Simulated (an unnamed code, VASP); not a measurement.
# BaTiO3 in two plane-wave programs

Wanted: the spread between two codes on one cell, functional and k mesh. The cell is taken from a series of runs on this material, whose earlier steps may have relaxed, scaled, displaced or heated it; both programs get it as it stands.

Main program and level: unnamed code; plane waves, with VASP 6.6.1 beside it; PBEsol.

## (1) Set-up

It takes space group P4mm (No. 99, tetragonal). Conventional cell: a = 3.965 Å, b = 3.965 Å, c = 4.106 Å, α = 90.00°, β = 90.00°, γ = 90.00°. O has 2 Ti at 1.82 to 2.28 Å and 4 Ba at 2.81 Å nearest. Nearest to O lie 2 Ti at 1.99 Å and 4 Ba at 2.78 to 2.93 Å. Nearest to Ti lie 6 O at 1.82 to 2.28 Å. Nearest to Ba lie 12 O at 2.78 to 2.93 Å. Farther neighbours and most contacts between anions are not listed.

## (2) VASP: zone-centre phonons, PBEsol

Second derivatives magnify differences that forces hide, and they need a tight electronic threshold.

Lines of VASP's logs that name or quote its potential files are left out.

File INCAR:

```
SYSTEM = BaTiO3
PREC = Accurate
ENCUT = 600
EDIFF = 1E-08
NELM = 120
ISMEAR = 0
SIGMA = 0.01
LREAL = .FALSE.
ALGO = Normal
GGA = PS
NBANDS = 26
LASPH = .TRUE.
LORBIT = 11
LWAVE = .FALSE.
LCHARG = .FALSE.
ISIF = 2
IBRION = 8
LEPSILON = .TRUE.
GGA_COMPAT = .FALSE.
EFERMI = MIDGAP
KPAR = 2
```

File POSCAR:

```
BaTiO3
1.0
    3.9651944559      0.0000000000      0.0000000000
    0.0000000000      3.9651944559      0.0000000000
    0.0000000000      0.0000000000      4.1063511798
O Ti Ba
3 1 1
Direct
    0.5000000000      0.5000000000      0.0336946088
    0.5000000000      0.0000000000      0.5186495139
    0.0000000000      0.5000000000      0.5186495139
    0.5000000000      0.5000000000      0.4777851770
    0.0000000000      0.0000000000      0.9942211865
```

File KPOINTS:

```
Automatic mesh
0
Gamma
8 8 8
0 0 0
```

The projector-augmented-wave data sets are O, Ti_sv and Ba_sv (PBE family, release 64).

Command:

```console
mpirun -np 2 vasp_std
```

Numbers of over 12 decimals in the logs are rounded to 6 here.

The log of the run:

```text
[banner, memory and clock lines left out]
running    2 mpi-ranks, on    1 nodes
 distrk:  each k-point on    1 cores,    2 groups
 distr:  one band on    1 cores,    1 groups

 POSCAR found type information on POSCAR O TiBa
 POSCAR found :  3 types and       5 ions
|                                                                             |
|               ----> ADVICE to this user running VASP <----                  |
|                                                                             |
|     You enforced a specific xc type in the INCAR file but a different       |
|     [... a line on the potential file left out ...]
|     I HOPE YOU KNOW WHAT YOU ARE DOING!                                     |
|                                                                             |

 LDA part: xc-table for (Slater+PW92), standard interpolation
 POSCAR, INCAR and KPOINTS ok, starting setup
 FFT: planning ... GRIDC
 FFT: planning ... GRID_SOFT
 FFT: planning ... GRID
 WAVECAR not read
 entering main loop
       N       E                     dE             d eps       ncg     rms          rms(c)
DAV:   1     0.474203288108E+03    0.47420E+03   -0.22798E+04  3900   0.185E+03
DAV:   2     0.331265636951E+01   -0.47089E+03   -0.45351E+03  4534   0.484E+02
DAV:   3    -0.494418237371E+02   -0.52754E+02   -0.51883E+02  5498   0.151E+02
DAV:   4    -0.519416666822E+02   -0.24998E+01   -0.24951E+01  5780   0.298E+01
DAV:   5    -0.520169859077E+02   -0.75319E-01   -0.75291E-01  5398   0.407E+00    0.234E+01
DAV:   6    -0.422294660248E+02    0.97875E+01   -0.59886E+01  5796   0.718E+01    0.100E+01
DAV:   7    -0.421756327634E+02    0.53833E-01   -0.10799E+01  5252   0.241E+01    0.696E+00
DAV:   8    -0.419978363739E+02    0.17780E+00   -0.10044E+00  5092   0.965E+00    0.267E+00
DAV:   9    -0.420202444482E+02   -0.22408E-01   -0.22210E-01  5334   0.315E+00    0.114E+00
DAV:  10    -0.420078293974E+02    0.12415E-01   -0.90244E-02  5102   0.288E+00    0.410E-01
DAV:  11    -0.420063616113E+02    0.14678E-02   -0.82008E-03  5918   0.745E-01    0.731E-02
DAV:  12    -0.420062092522E+02    0.15236E-03   -0.85821E-04  4654   0.258E-01    0.389E-02
DAV:  13    -0.420061994801E+02    0.97720E-05   -0.15413E-04  5494   0.119E-01    0.186E-02
DAV:  14    -0.420061938899E+02    0.55902E-05   -0.62419E-05  6104   0.783E-02    0.130E-02
DAV:  15    -0.420061923054E+02    0.15845E-05   -0.14884E-05  5310   0.359E-02    0.367E-03
DAV:  16    -0.420061923138E+02   -0.83928E-08   -0.35030E-06  5090   0.197E-02    0.450E-03
DAV:  17    -0.420061920361E+02    0.27777E-06   -0.68028E-07  5030   0.896E-03    0.708E-04
DAV:  18    -0.420061920595E+02   -0.23484E-07   -0.41883E-08  5084   0.151E-03    0.485E-04
DAV:  19    -0.420061920529E+02    0.66520E-08   -0.49779E-09  2526   0.677E-04
   1 F= -.42006192E+02 E0= -.42006192E+02  d E =0.000000E+00
 Linear response reoptimize wavefunctions to high precision
DAV:   1    -0.420061920522E+02    0.70622E-09   -0.31863E-09  3758   0.422E-04
DAV:   2    -0.420061920522E+02   -0.43201E-10   -0.47401E-10  2346   0.161E-04
 Linear response G [H, r] |phi>, progress :
  Direction:   1
       N       E                     dE             d eps       ncg     rms
RMM:   1    -0.134291131642E+03   -0.13429E+03   -0.18621E+03  5874   0.676E+02
RMM:   2    -0.142398244216E+03   -0.81071E+01   -0.10043E+02  7163   0.565E+01
RMM:   3    -0.146015721435E+03   -0.36175E+01   -0.28202E+01  9302   0.178E+01
RMM:   4    -0.146686348909E+03   -0.67063E+00   -0.74264E+00  9827   0.800E+00
RMM:   5    -0.146856545888E+03   -0.17020E+00   -0.24146E+00 10093   0.429E+00
RMM:   6    -0.146979401346E+03   -0.12286E+00   -0.12233E+00 10042   0.250E+00
RMM:   7    -0.147026105124E+03   -0.46704E-01   -0.66866E-01 10111   0.157E+00
RMM:   8    -0.147041024440E+03   -0.14919E-01   -0.38279E-01 10120   0.102E+00
RMM:   9    -0.147048744774E+03   -0.77203E-02   -0.77225E-02 10060   0.690E-01
RMM:  10    -0.147055366167E+03   -0.66214E-02   -0.13964E-03  9871   0.489E-01
RMM:  11    -0.147061742808E+03   -0.63766E-02   -0.49691E-02  9708   0.342E-01
RMM:  12    -0.147064860170E+03   -0.31174E-02   -0.26954E-02  9592   0.247E-01
RMM:  13    -0.147066922716E+03   -0.20625E-02   -0.42845E-03  9562   0.181E-01
RMM:  14    -0.147069344318E+03   -0.24216E-02   -0.13108E-02  9484   0.136E-01
RMM:  15    -0.147070147210E+03   -0.80289E-03   -0.12563E-02  9406   0.104E-01
RMM:  16    -0.147070868802E+03   -0.72159E-03   -0.75419E-03  9369   0.821E-02
RMM:  17    -0.147071148319E+03   -0.27952E-03   -0.39776E-03  9257   0.663E-02
RMM:  18    -0.147071357373E+03   -0.20905E-03   -0.51798E-03  9186   0.539E-02
RMM:  19    -0.147071514414E+03   -0.15704E-03    0.32255E-04  9126   0.459E-02
RMM:  20    -0.147071594548E+03   -0.80134E-04   -0.25845E-03  9048   0.405E-02
[...]
RMM:   5    -0.770064015427E+00   -0.60702E-03   -0.13321E-03 20927   0.114E-01    0.150E-02
RMM:   6    -0.770652458069E+00   -0.58844E-03   -0.18752E-04 19905   0.495E-02    0.225E-03
RMM:   7    -0.770720627764E+00   -0.68170E-04   -0.77834E-05 21811   0.251E-02    0.105E-03
RMM:   8    -0.770740771634E+00   -0.20144E-04   -0.32419E-05 21429   0.141E-02    0.808E-04
RMM:   9    -0.770758665078E+00   -0.17893E-04   -0.22846E-05 21716   0.910E-03    0.420E-04
[...]
RMM:   4    -0.733307773691E+00   -0.99225E-03   -0.11315E-02  7851   0.384E-01    0.133E-01
RMM:   5    -0.733081799910E+00    0.22597E-03   -0.15079E-03  7999   0.178E-01    0.560E-02
RMM:   6    -0.733393040017E+00   -0.31124E-03   -0.32087E-04  8759   0.824E-02    0.178E-02
RMM:   7    -0.733582278728E+00   -0.18924E-03   -0.75957E-05  8620   0.376E-02    0.576E-03
RMM:   8    -0.733681287027E+00   -0.99008E-04   -0.31702E-05  9128   0.196E-02    0.301E-03
RMM:   9    -0.733760640736E+00   -0.79354E-04   -0.15072E-05  8862   0.113E-02    0.787E-04
RMM:  10    -0.733769112338E+00   -0.84716E-05   -0.11385E-05  9195   0.661E-03    0.338E-04
RMM:  11    -0.733771128899E+00   -0.20166E-05   -0.93298E-06  9402   0.402E-03    0.234E-04
RMM:  12    -0.733776932098E+00   -0.58032E-05   -0.55892E-06  9135   0.271E-03    0.186E-04
RMM:  13    -0.733773488420E+00    0.34437E-05   -0.60322E-06  9171   0.190E-03    0.628E-05
RMM:  14    -0.733774382829E+00   -0.89441E-06   -0.38659E-06  9554   0.142E-03    0.447E-05
[...]
RMM:  21    -0.733775513418E+00   -0.26370E-07   -0.12659E-06  9370   0.561E-04    0.107E-05
RMM:  22    -0.733775620992E+00   -0.10757E-06   -0.81446E-07  9137   0.533E-04    0.561E-06
RMM:  23    -0.733775597714E+00    0.23278E-07   -0.12075E-06  9892   0.504E-04    0.472E-06
RMM:  24    -0.733775602503E+00   -0.47890E-08   -0.69013E-07  9788   0.481E-04    0.670E-06
RMM:  25    -0.733775597203E+00    0.53004E-08   -0.10033E-06  9329   0.463E-04    0.101E-05
RMM:  26    -0.733775616555E+00   -0.19352E-07   -0.60477E-07  9268   0.448E-04    0.941E-06
RMM:  27    -0.733775621320E+00   -0.47646E-08   -0.99577E-07  9037   0.434E-04    0.107E-05
RMM:  28    -0.733775626765E+00   -0.54452E-08   -0.34926E-07  9323   0.423E-04    0.108E-05
 first order change of Fermi-energy  -0.12469E+01
 force on displaced ion       4 direction 3 :  -0.000  -0.000 -14.910
 Born effective charge ion    4 direction 3 :   0.000   0.000   5.312
 Linear response progress:
  Degree of freedom:   8/  9
       N       E                     dE             d eps       ncg     rms          rms(c)
RMM:   1    -0.194724318849E+00   -0.19472E+00    0.12523E-01 18822   0.183E+00
RMM:   2    -0.199898247159E+00   -0.51739E-02   -0.38209E-02 18548   0.490E-01    0.684E-02
RMM:   3    -0.200165718208E+00   -0.26747E-03   -0.55981E-03 19596   0.202E-01    0.542E-02
RMM:   4    -0.200343868936E+00   -0.17815E-03   -0.74308E-04 19245   0.937E-02    0.164E-02
RMM:   5    -0.200462768438E+00   -0.11890E-03   -0.16082E-04 21264   0.369E-02    0.900E-03
RMM:   6    -0.200522590010E+00   -0.59822E-04   -0.37361E-05 20821   0.181E-02    0.319E-03
RMM:   7    -0.200548943941E+00   -0.26354E-04   -0.18653E-05 20455   0.107E-02    0.131E-03
RMM:   8    -0.200550017744E+00   -0.10738E-05   -0.10395E-05 20796   0.653E-03    0.700E-04
RMM:   9    -0.200550072388E+00   -0.54643E-07   -0.21139E-05 21546   0.434E-03    0.538E-04
RMM:  10    -0.200551096607E+00   -0.10242E-05   -0.52275E-06 21786   0.292E-03    0.371E-04
RMM:  11    -0.200553085097E+00   -0.19885E-05   -0.45759E-06 19802   0.236E-03    0.118E-04
RMM:  12    -0.200552976965E+00    0.10813E-06   -0.36421E-06 20698   0.175E-03    0.185E-04
RMM:  13    -0.200553718284E+00   -0.74132E-06   -0.26234E-06 21111   0.141E-03    0.870E-05
RMM:  14    -0.200554211162E+00   -0.49288E-06   -0.12540E-06 21593   0.115E-03    0.416E-05
[...]
RMM:  18    -0.200554610727E+00   -0.51325E-07   -0.82185E-07 21980   0.725E-04    0.754E-06
RMM:  19    -0.200554636171E+00   -0.25443E-07   -0.82247E-07 21643   0.681E-04    0.105E-05
RMM:  20    -0.200554589984E+00    0.46186E-07   -0.56144E-07 20139   0.652E-04    0.308E-05
RMM:  21    -0.200554596297E+00   -0.63125E-08   -0.80688E-07 20626   0.623E-04    0.351E-05
RMM:  22    -0.200554583859E+00    0.12438E-07   -0.44794E-07 20151   0.603E-04    0.423E-05
RMM:  23    -0.200554606164E+00   -0.22306E-07   -0.68772E-07 19979   0.587E-04    0.409E-05
RMM:  24    -0.200554609495E+00   -0.33304E-08   -0.51146E-07 18885   0.575E-04    0.437E-05
RMM:  25    -0.200554616046E+00   -0.65518E-08   -0.53079E-07 19624   0.564E-04    0.441E-05
 first order change of Fermi-energy  -0.13767E-04
 force on displaced ion       5 direction 1 :  -6.298   0.000   0.000
 Born effective charge ion    5 direction 1 :   2.719   0.000  -0.000
 Linear response progress:
  Degree of freedom:   9/  9
       N       E                     dE             d eps       ncg     rms          rms(c)
RMM:   1    -0.198804263504E+00   -0.19880E+00    0.12532E-01  8274   0.186E+00
RMM:   2    -0.203697923253E+00   -0.48937E-02   -0.40884E-02  7995   0.503E-01    0.762E-02
RMM:   3    -0.203966195156E+00   -0.26827E-03   -0.55590E-03  8225   0.209E-01    0.591E-02
RMM:   4    -0.204062205019E+00   -0.96010E-04   -0.79818E-04  8038   0.965E-02    0.371E-02
RMM:   5    -0.204253348307E+00   -0.19114E-03   -0.17825E-04  7996   0.598E-02    0.919E-03
RMM:   6    -0.204277378587E+00   -0.24030E-04   -0.52346E-05  8471   0.256E-02    0.630E-03
RMM:   7    -0.204307455764E+00   -0.30077E-04   -0.22271E-05  8724   0.139E-02    0.295E-03
RMM:   8    -0.204329251557E+00   -0.21796E-04   -0.88653E-06  9154   0.801E-03    0.791E-04
RMM:   9    -0.204328736373E+00    0.51518E-06   -0.18816E-05  9046   0.521E-03    0.799E-04
RMM:  10    -0.204332975463E+00   -0.42391E-05   -0.64915E-06  9130   0.354E-03    0.322E-04
RMM:  11    -0.204335218292E+00   -0.22428E-05   -0.43751E-06  9048   0.258E-03    0.984E-05
RMM:  12    -0.204334872500E+00    0.34579E-06   -0.42300E-06  9200   0.195E-03    0.180E-04
RMM:  13    -0.204335224841E+00   -0.35234E-06   -0.21479E-06  9412   0.155E-03    0.171E-04
RMM:  14    -0.204334810005E+00    0.41484E-06   -0.33543E-06  8746   0.132E-03    0.287E-04
RMM:  15    -0.204336243823E+00   -0.14338E-05   -0.16900E-06  8555   0.122E-03    0.848E-05
RMM:  16    -0.204336523831E+00   -0.28001E-06   -0.23371E-06  9401   0.103E-03    0.603E-05
RMM:  17    -0.204336599171E+00   -0.75340E-07   -0.13072E-06  9676   0.928E-04    0.622E-05
RMM:  18    -0.204336625356E+00   -0.26185E-07   -0.18371E-06  9508   0.864E-04    0.731E-05
RMM:  19    -0.204336739697E+00   -0.11434E-06   -0.15101E-06  9040   0.827E-04    0.627E-05
 first order change of Fermi-energy   0.24253E+00
 force on displaced ion       5 direction 3 :   0.000   0.000  -5.838
 Born effective charge ion    5 direction 3 :   0.000   0.000   2.864
 Born effective charges drift removed
 Linear response finished
```

(Continued in part 2 of 3.)

[Lines on the potential files, build, host, timing and source positions are cut from VASP's logs without a mark.]

[Logs are printed without paths, hosts, clocks, repeated set-up lines and the standing remarks that a program may print on its own settings, such as how far it seeks lower states.]

[Hosts, paths, dates, database ids (printed as entryN), source tags and the programs' standing remarks are cut or masked in the printed files.]

[VASP runs that did not converge can be left out without a line of their own.]
